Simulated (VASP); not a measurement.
Wanted: the native input for a VASP 6.6.1 run.

```
Task                   : band structure
Functional             : PBE
Potentials or basis    : VASP PAW PBE potentials, release 64 (La, Te)
Cutoff                 : 500 eV
k mesh                 : 7 × 7 × 7
Occupations            : fermi-dirac, width 0.05 eV
Spin                   : no spin polarisation
Further INCAR settings : ALGO = Normal; EDIFF = 1e-07
```

Crystal: LaTe.

```
La Te
1.0
     0.00000    3.21800    3.21800
     3.21800    0.00000    3.21800
     3.21800    3.21800    0.00000
La Te
1 1
Direct
  0.00000 0.00000 0.00000
  0.50000 0.50000 0.50000
```

One way to write it, as run:

POSCAR

```
LaTe
1.0
    0.0000000000      3.2180000000      3.2180000000
    3.2180000000      0.0000000000      3.2180000000
    3.2180000000      3.2180000000      0.0000000000
La Te
1 1
Direct
    0.0000000000      0.0000000000      0.0000000000
    0.5000000000      0.5000000000      0.5000000000
```

INCAR.step1

```
PREC = Accurate
ENCUT = 500
EDIFF = 1E-7
ISMEAR = -1
SIGMA = 0.05
LREAL = False
LASPH = True
NELM = 80
ALGO = Normal
ISIF = 2
LWAVE = False
LCHARG = True
LMAXMIX = 6
GGA = PE
```

KPOINTS.step1

```
regular mesh
0
Gamma
  7 7 7
```

INCAR.step2

```
PREC = Accurate
ENCUT = 500
EDIFF = 1E-7
ISMEAR = 0
SIGMA = 0.05
LREAL = False
LASPH = True
NELM = 80
ALGO = Normal
ISIF = 2
LWAVE = False
LCHARG = False
LMAXMIX = 6
GGA = PE
ICHARG = 11
```

KPOINTS.step2

```
path GXWKGLUWLK,UX
10
line-mode
reciprocal
 0.0000000000  0.0000000000  0.0000000000  G
 0.5000000000  0.0000000000  0.5000000000  X

 0.5000000000  0.0000000000  0.5000000000  X
 0.5000000000  0.2500000000  0.7500000000  W

 0.5000000000  0.2500000000  0.7500000000  W
 0.3750000000  0.3750000000  0.7500000000  K

 0.3750000000  0.3750000000  0.7500000000  K
 0.0000000000  0.0000000000  0.0000000000  G

 0.0000000000  0.0000000000  0.0000000000  G
 0.5000000000  0.5000000000  0.5000000000  L

 0.5000000000  0.5000000000  0.5000000000  L
 0.6250000000  0.2500000000  0.6250000000  U

 0.6250000000  0.2500000000  0.6250000000  U
 0.5000000000  0.2500000000  0.7500000000  W

 0.5000000000  0.2500000000  0.7500000000  W
 0.5000000000  0.5000000000  0.5000000000  L

 0.5000000000  0.5000000000  0.5000000000  L
 0.3750000000  0.3750000000  0.7500000000  K

 0.6250000000  0.2500000000  0.6250000000  U
 0.5000000000  0.0000000000  0.5000000000  X
```

Potentials or basis: VASP PAW PBE potentials, release 64 (La, Te).

Command:

```console
$ cat potpaw_PBE.64/La/POTCAR potpaw_PBE.64/Te/POTCAR > POTCAR
$ cp INCAR.step1 INCAR
$ cp KPOINTS.step1 KPOINTS
$ mpirun -np 1 vasp_std > vasp.out
$ cp INCAR.step2 INCAR
$ cp KPOINTS.step2 KPOINTS
$ mpirun -np 1 vasp_std > vasp.out
```

It gave:

The band gap along the path is none (metal or under the smearing width).

Caveat: the log is that of the step along the path at fixed density, whose energy, stress, charges and moments have no meaning; spin-orbit coupling is left out, which moves the levels of the heavy elements.

It took 3.1 min on 1 thread of AMD EPYC 7R43 64-Core Processor (Zen 3) (shared host), peak memory 0.24 GiB.
